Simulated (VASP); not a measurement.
# TlAu3 (Pm-3m) in VASP: further runs

The runs below take TlAu3 through single point, with PBEsol.

All numbers are computed with VASP 6.6.1; they aren't measurements. Logs are shortened: lines on timing, memory, paths and dates and some standing lists are left out, and cuts for length are marked.

## (1) The cell of the first run

The structure is cubic, space group Pm-3m (No. 221). Conventional cell: a = 4.326 Å, b = 4.326 Å, c = 4.326 Å, α = 90.00°, β = 90.00°, γ = 90.00°. Within 4.0 Å of Tl (site symmetry m-3m) lie 12 Au at 3.06 Å. Au (site symmetry 4/mmm) has 4 Tl at 3.06 Å and 8 Au at 3.06 Å within 4.0 Å.

## (2) Single point, PBEsol

File INCAR:

```
  ALGO = Normal
  EDIFF = 1E-6
  ENCUT = 520
  GGA = PS
  ISIF = 2
  ISMEAR = -1
  LASPH = T
  LCHARG = T
  LELF = T
  LREAL = F
  LVHAR = T
  LWAVE = F
  NBANDS = 31
  NELM = 80
  PREC = Accurate
  SIGMA = 0.05
```

File KPOINTS:

```
k-points
0
Gamma
  6 6 6
```

File POSCAR:

```
TlAu3
1.0
    4.3260750000      0.0000000000      0.0000000000
    0.0000000000      4.3260750000      0.0000000000
    0.0000000000      0.0000000000      4.3260750000
Tl Au
1 3
Direct
    0.0000000000      0.0000000000      0.0000000000
    0.0000000000      0.5000000000      0.5000000000
    0.5000000000      0.0000000000      0.5000000000
    0.5000000000      0.5000000000      0.0000000000
```

Potentials or basis: VASP PAW PBE potentials, release 64 (Tl_d, Au).

Command:

```bash
cat potpaw_PBE.64/Tl_d/POTCAR potpaw_PBE.64/Au/POTCAR > POTCAR
mpirun -np 1 vasp_std > vasp.out
```

OUTCAR:

```text
EDIFF = 1E-6
   ENCUT = 520
   GGA = PS
   ISIF = 2
   ISMEAR = -1
   LASPH = T
   LREAL = F
   NELM = 80
   PREC = Accurate

 ion  position               nearest neighbor table
   1  0.000  0.000  0.000-   2 3.06   3 3.06   4 3.06   2 3.06   3 3.06   2 3.06   4 3.06   2 3.06
                             3 3.06   4 3.06   3 3.06   4 3.06
   2  0.000  0.500  0.500-   1 3.06   3 3.06   4 3.06   1 3.06   4 3.06   1 3.06   3 3.06   1 3.06
                             3 3.06   4 3.06   4 3.06   3 3.06
   3  0.500  0.000  0.500-   1 3.06   2 3.06   4 3.06   1 3.06   4 3.06   2 3.06   4 3.06   4 3.06
                             1 3.06   2 3.06   1 3.06   2 3.06
   4  0.500  0.500  0.000-   1 3.06   2 3.06   3 3.06   2 3.06   3 3.06   1 3.06   3 3.06   3 3.06
                             1 3.06   2 3.06   2 3.06   1 3.06

  LATTYP: Found a simple cubic cell.
 ALAT       =     4.3260750000

  Lattice vectors:

 A1 = (   4.3260750000,   0.0000000000,   0.0000000000)
 A2 = (   0.0000000000,   4.3260750000,   0.0000000000)
 A3 = (   0.0000000000,   0.0000000000,   4.3260750000)

Analysis of symmetry for initial positions (statically):
=====================================================================
 Subroutine PRICEL returns:
 Original cell was already a primitive cell.

 Routine SETGRP: Setting up the symmetry group for a
 simple cubic supercell.

 Subroutine GETGRP returns: Found 48 space group operations
 (whereof 48 operations were pure point group operations)
 out of a pool of 48 trial point group operations.

The static configuration has the point symmetry O_h .

Analysis of symmetry for dynamics (positions and initial velocities):
=====================================================================
 Subroutine PRICEL returns:
 Original cell was already a primitive cell.

 Routine SETGRP: Setting up the symmetry group for a
 simple cubic supercell.

 Subroutine GETGRP returns: Found 48 space group operations
 (whereof 48 operations were pure point group operations)
 out of a pool of 48 trial point group operations.

The dynamic configuration has the point symmetry O_h .

 Subroutine INISYM returns: Found 48 space group operations
 (whereof 48 operations are pure point group operations),
 and found     1 'primitive' translations

----------------------------------------------------------------------------------------

                                     Primitive cell

  volume of cell :      80.9622

  direct lattice vectors                    reciprocal lattice vectors
     4.326075000  0.000000000  0.000000000     0.231156418  0.000000000  0.000000000
     0.000000000  4.326075000  0.000000000     0.000000000  0.231156418  0.000000000
     0.000000000  0.000000000  4.326075000     0.000000000  0.000000000  0.231156418

  length of vectors
     4.326075000  4.326075000  4.326075000     0.231156418  0.231156418  0.231156418

  position of ions in fractional coordinates (direct lattice)
     0.000000000  0.000000000  0.000000000
     0.000000000  0.500000000  0.500000000
     0.500000000  0.000000000  0.500000000
     0.500000000  0.500000000  0.000000000

  ion indices of the primitive-cell ions
   primitive index   ion index
                 1           1
                 2           2
                 3           3
                 4           4

----------------------------------------------------------------------------------------

 KPOINTS: k-points

Automatic generation of k-mesh.
 Grid dimensions read from file:
 generate k-points for:    6    6    6

 Generating k-lattice:

  Cartesian coordinates                     Fractional coordinates (reciprocal lattice)
     0.038526070  0.000000000  0.000000000     0.166666667  0.000000000  0.000000000
     0.000000000  0.038526070  0.000000000     0.000000000  0.166666667  0.000000000
     0.000000000  0.000000000  0.038526070     0.000000000  0.000000000  0.166666667

  Length of vectors
     0.038526070  0.038526070  0.038526070

  Shift w.r.t. Gamma in fractional coordinates (k-lattice)
     0.000000000  0.000000000  0.000000000

 Subroutine IBZKPT returns following result:
 ===========================================

 Found     20 irreducible k-points:

 Following reciprocal coordinates:
            Coordinates               Weight
  0.000000  0.000000  0.000000      1.000000
  0.166667  0.000000  0.000000      6.000000
  0.333333  0.000000  0.000000      6.000000
  0.500000  0.000000  0.000000      3.000000
  0.166667  0.166667  0.000000     12.000000
  0.333333  0.166667  0.000000     24.000000
[... 12 lines left out ...]
  0.500000  0.500000  0.333333      6.000000
  0.500000  0.500000  0.500000      1.000000
   k-points           NKPTS =     20   k-points in BZ     NKDIM =     20   number of bands    NBANDS=     31
   number of dos      NEDOS =    301   number of ions     NIONS =      4
   total plane-waves  NPLWV =  32768
   dimension x,y,z NGX =    32 NGY =   32 NGZ =   32
   dimension x,y,z NGXF=    64 NGYF=   64 NGZF=   64
   ions per type =               1   3
   NGX,Y,Z   is equivalent  to a cutoff of  12.30, 12.30, 12.30 a.u.
   NGXF,Y,Z  is equivalent  to a cutoff of  24.59, 24.59, 24.59 a.u.
 SYSTEM =  unknown system
   PREC   = accura    normal or accurate (medium, high low for compatibility)
   ISTART =      0    job   : 0-new  1-cont  2-samecut
   ICHARG =      2    charge: 1-file 2-atom 10-const
   ISPIN  =      1    spin polarized calculation?
   LNONCOLLINEAR =      F non collinear calculations
   LSORBIT =      F    spin-orbit coupling
   LASPH  =      T    aspherical Exc in radial PAW
   ENCUT  =  520.0 eV  38.22 Ry    6.18 a.u.   8.04  8.04  8.04*2*pi/ulx,y,z
   NELM   =     80;   NELMIN=  2; NELMDL= -5     # of ELM steps
   EDIFF  = 0.1E-05   stopping-criterion for ELM
   LREAL  =      F    real-space projection
   EDIFFG = 0.1E-04   stopping-criterion for IOM
   NSW    =      0    number of steps for IOM
   IBRION =     -1    ionic relax: 0-MD 1-quasi-New 2-CG
   NFREE  =      0    steps in history (QN), initial steepest desc. (CG)
   ISIF   =      2    stress and relaxation
   ISYM   =      2    0-nonsym 1-usesym 2-fastsym
   POTIM  = 0.5000    time-step for ionic-motion
   TEBEG  =    0.0;   TEEND  =   0.0 temperature during run
   PSTRESS=    0.0 pullay stress
   NELECT =      46.0000    total number of electrons
   NUPDOWN=      -1.0000    fix difference up-down
   EMIN   =  10.00;   EMAX   =-10.00  energy-range for DOS
   EFERMI =   0.00;   METHOD = LEGACY
   ISMEAR =    -1;   SIGMA  =   0.05  broadening in eV -4-tet -1-fermi 0-gaus
   EFERMI_NEDOS =   21; number of points for ismear=-14 and -15
   IALGO  =     38    algorithm
   IMIX   =      4    mixing-type and parameters
     AMIX     =   0.40;   BMIX     =  1.00
     AMIX_MAG =   1.60;   BMIX_MAG =  1.00
  volume/ion in A,a.u.               =      20.24       136.59
  Fermi-wavevector in a.u.,A,eV,Ry     =   1.355918  2.562313 25.014493  1.838513
  Thomas-Fermi vector in A             =   2.482965
   LORBIT       =      0    0 simple, 1 ext, 2 COOP (PROOUT), +10 PAW based schemes
   GGA     = PS    functional components
   LHFCALC =     F    Hartree Fock is set to
   AEXX    =    0.0000 exact exchange contribution
   IVDW    =     0    specifies the selected vdW correction
   LEPSILON=     F    determine dielectric tensor
   LRPA    =     F    only Hartree local field effects (RPA)
 non-spin polarized calculation
  energy-cutoff  :      520.00
  volume of cell :       80.96
 maximum number of plane-waves:      2212
   NGX = 17   NGY = 17   NGZ = 17

 number of electron      45.9999995 magnetization

 Free energy of the ion-electron system (eV)
  ---------------------------------------------------
  ext. energy  EPLUGINS =         0.00000000
  ---------------------------------------------------
  free energy    TOTEN  =       -13.76836152 eV

  energy without entropy =      -13.73933418  energy(sigma->0) =      -13.75384785

 E-fermi :   7.8328     XC(G=0): -11.9712

 val. band max:        7.8192073307   @ k =   0.3333   0.1667   0.0000
 cond. band min:       7.8613781669   @ k =   0.3333   0.1667   0.1667
 fundamental gap:      0.0421708363
 Fermi energy:         7.8328043104

 k-point     1 :       0.0000    0.0000    0.0000
  band No.  band energies     occupation
      1      -3.6629      2.00000
      2      -3.6629      2.00000
      3      -3.5814      2.00000
      4      -3.5814      2.00000
      5      -3.5814      2.00000
      6      -2.0243      2.00000
[... 23 lines left out ...]
     30      15.4814      0.00000
     31      16.3839      0.00000

 k-point     2 :       0.1667    0.0000    0.0000
  band No.  band energies     occupation
      1      -3.6446      2.00000
      2      -3.6248      2.00000
      3      -3.5766      2.00000
      4      -3.5672      2.00000
      5      -3.5672      2.00000
      6      -1.7625      2.00000
[... 23 lines left out ...]
     30      15.3750      0.00000
     31      15.6582      0.00000

 k-point     3 :       0.3333    0.0000    0.0000
  band No.  band energies     occupation
      1      -3.6078      2.00000
      2      -3.5669      2.00000
      3      -3.5503      2.00000
      4      -3.5381      2.00000
      5      -3.5381      2.00000
      6      -1.0069      2.00000
[... 23 lines left out ...]
     30      14.7921      0.00000
     31      16.7706      0.00000

 k-point     4 :       0.5000    0.0000    0.0000
  band No.  band energies     occupation
      1      -3.5894      2.00000
      2      -3.5621      2.00000
      3      -3.5232      2.00000
      4      -3.5232      2.00000
      5      -3.5137      2.00000
      6      -0.2062      2.00000
[... 499 lines left out ...]
     30      19.2316      0.00000
     31      19.9604      0.00000

 k-point    19 :       0.5000    0.5000    0.3333
  band No.  band energies     occupation
      1      -3.6636      2.00000
      2      -3.6340      2.00000
      3      -3.6340      2.00000
      4      -3.4577      2.00000
      5      -3.4248      2.00000
      6       0.1609      2.00000
[... 23 lines left out ...]
     30      20.4134      0.00000
     31      20.4135      0.00000

 k-point    20 :       0.5000    0.5000    0.5000
  band No.  band energies     occupation
      1      -3.6691      2.00000
      2      -3.6691      2.00000
      3      -3.6691      2.00000
      4      -3.4330      2.00000
      5      -3.4330      2.00000
      6       0.0542      2.00000
[... 23 lines left out ...]
     30      20.4903      0.00000
     31      20.4903      0.00000

------------------------ aborting loop because EDIFF is reached ----------------------------------------

  FORCE on cell =-STRESS in cart. coord.  units (eV):
  Direction    XX          YY          ZZ          XY          YZ          ZX
  --------------------------------------------------------------------------------------
  -------------------------------------------------------------------------------------
  Total       -4.0270478     -4.0270478     -4.0270478      0.0000000     -0.0000000      0.0000000
  in kB      -79.6920935    -79.6920935    -79.6920935      0.0000000     -0.0000000      0.0000000
  external PRESSURE =     -79.6920935 kB  Pullay stress =       0.0000000 kB

 VOLUME and BASIS-vectors are now :
 -----------------------------------------------------------------------------
  energy-cutoff  :      520.00
  volume of cell :       80.96
      direct lattice vectors                 reciprocal lattice vectors
     4.326075000  0.000000000  0.000000000     0.231156418  0.000000000  0.000000000
     0.000000000  4.326075000  0.000000000     0.000000000  0.231156418  0.000000000
     0.000000000  0.000000000  4.326075000     0.000000000  0.000000000  0.231156418

 POSITION                                       TOTAL-FORCE (eV/Angst)
 -----------------------------------------------------------------------------------
      0.00000      0.00000      0.00000         0.000000      0.000000      0.000000
      0.00000      2.16304      2.16304         0.000000      0.000000      0.000000
      2.16304      0.00000      2.16304         0.000000      0.000000      0.000000
      2.16304      2.16304      0.00000         0.000000      0.000000      0.000000
 -----------------------------------------------------------------------------------
    total drift:                                0.000000     -0.000000     -0.000000

  FREE ENERGIE OF THE ION-ELECTRON SYSTEM (eV)
  ---------------------------------------------------
  free  energy   TOTEN  =       -13.7683615209 eV

  energy  without entropy=      -13.7393341800  energy(sigma->0) =      -13.75384785
```

Run time: 42 s. Hardware: 1 thread of Intel Xeon 8259CL, shared host; peak memory 0.2 GiB.

What came out:

* Free energy: -13.7684 eV
* Pressure: -8.0 GPa
* Band gap on the k mesh: zero (bands 23 and 24 overlap by 2.54 eV)

Caveat: the cell stands under tension; the PAW data sets were made with another functional, which shifts forces and pressure a little; spin-orbit coupling is left out, which moves the levels of the heavy elements.

## (3) Single point, PBEsol

File INCAR:

```
SYSTEM = TlAu3
PREC = Accurate
ENCUT = 520
EDIFF = 1E-7
ISMEAR = -1
SIGMA = 0.05
LREAL = .FALSE.
LASPH = .TRUE.
NELM = 80
ALGO = Normal
ISIF = 2
LWAVE = .FALSE.
LCHARG = .TRUE.
GGA = PS
LELF = .TRUE.
LVHAR = .TRUE.
NBANDS = 31
```

File KPOINTS:

```
regular mesh
0
G
  6 6 6
  0 0 0
```

POSCAR is that of step 2.

Potentials or basis: VASP PAW PBE potentials, release 64 (Tl_d, Au).

Command:

```bash
cat potpaw_PBE.64/Tl_d/POTCAR potpaw_PBE.64/Au/POTCAR > POTCAR
mpirun -np 1 vasp_std > vasp.out
```

Run time: 51 s. Hardware: 1 thread of Intel Xeon 8259CL, shared host; peak memory 0.2 GiB.

The run converged. Its results:

- Free energy: -13.7684 eV
- Pressure: -8.0 GPa
- Band gap on the k mesh: zero (bands 23 and 24 overlap by 2.54 eV)

Levels at points of the mesh, in eV from the Fermi level:
```
           k point  band 20  band 21  band 22  band 23  band 24  band 25  band 26  band 27
(0.00, 0.00, 0.00)    -1.97    -1.97    -0.04    -0.04    -0.04     1.16     3.49     3.49
(0.50, 0.00, 0.00)    -3.29    -2.70    -1.97     0.99     3.22     3.78     3.78     4.56
(0.50, 0.50, 0.00)    -3.10    -2.69    -2.44    -1.02    -1.02     4.80     6.10     6.10
(0.50, 0.50, 0.50)    -2.23    -1.90    -1.90    -1.90    -0.77    -0.67     1.20     1.20
```

Caveat: the cell stands under tension; the PAW data sets were made with another functional, which shifts forces and pressure a little; spin-orbit coupling is left out, which moves the levels of the heavy elements.

The gap in the log of VASP goes by the Fermi energy; the results here count the filled bands.